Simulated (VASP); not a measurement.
The cell holds one Ta (bcc) (110) slab, with vacuum along c, ions free to move until forces fall under 0.03 eV/Å, no reconstruction beyond this cell, dipole correction on.

Consider the following.

```
Ta
1.0
    2.87488     0.00000     0.00000
   -0.95829     2.71047     0.00000
    0.00000     0.00000    29.17322
Ta
6
Cartesian
  1.91659   0.67762   8.81969
  0.00000   2.03285  11.05404
  1.91659   0.67762  13.41346
  0.00000   2.03285  15.75976
  1.91659   0.67762  18.11918
  0.00000   2.03285  20.35353
```

These are PBE GGA, VASP's PBE PAW potentials (set 64) (plane waves; VASP) values and carry that method's errors. Run with 400 eV cut-off, 10×10×1 Γ-centred mesh, first-order Methfessel-Paxton smearing of 0.10 eV, potentials Ta_pv.

Slab and bulk use different k-meshes, so the surface energy is good to a few per cent at best. Unless said otherwise, spin-orbit coupling is left out, though it shifts the bands of the heavy elements here.

Problem. Predict its surface energy, work function, band gap (on the k-mesh).

Solution. 
```yaml
surface_energy: 2.36 J/m²
work_function: 4.70 eV
band gap (on the k-mesh): none (metal, semimetal or under 0.01 eV)
```

Measured: work function 4.74 eV (computed value off by -0.04 eV), as given by Richard Tran et al., Surface Science (2019), arXiv:1902.07811.

The cell is a thin slab with vacuum, built from Ta (bcc): (110) face.
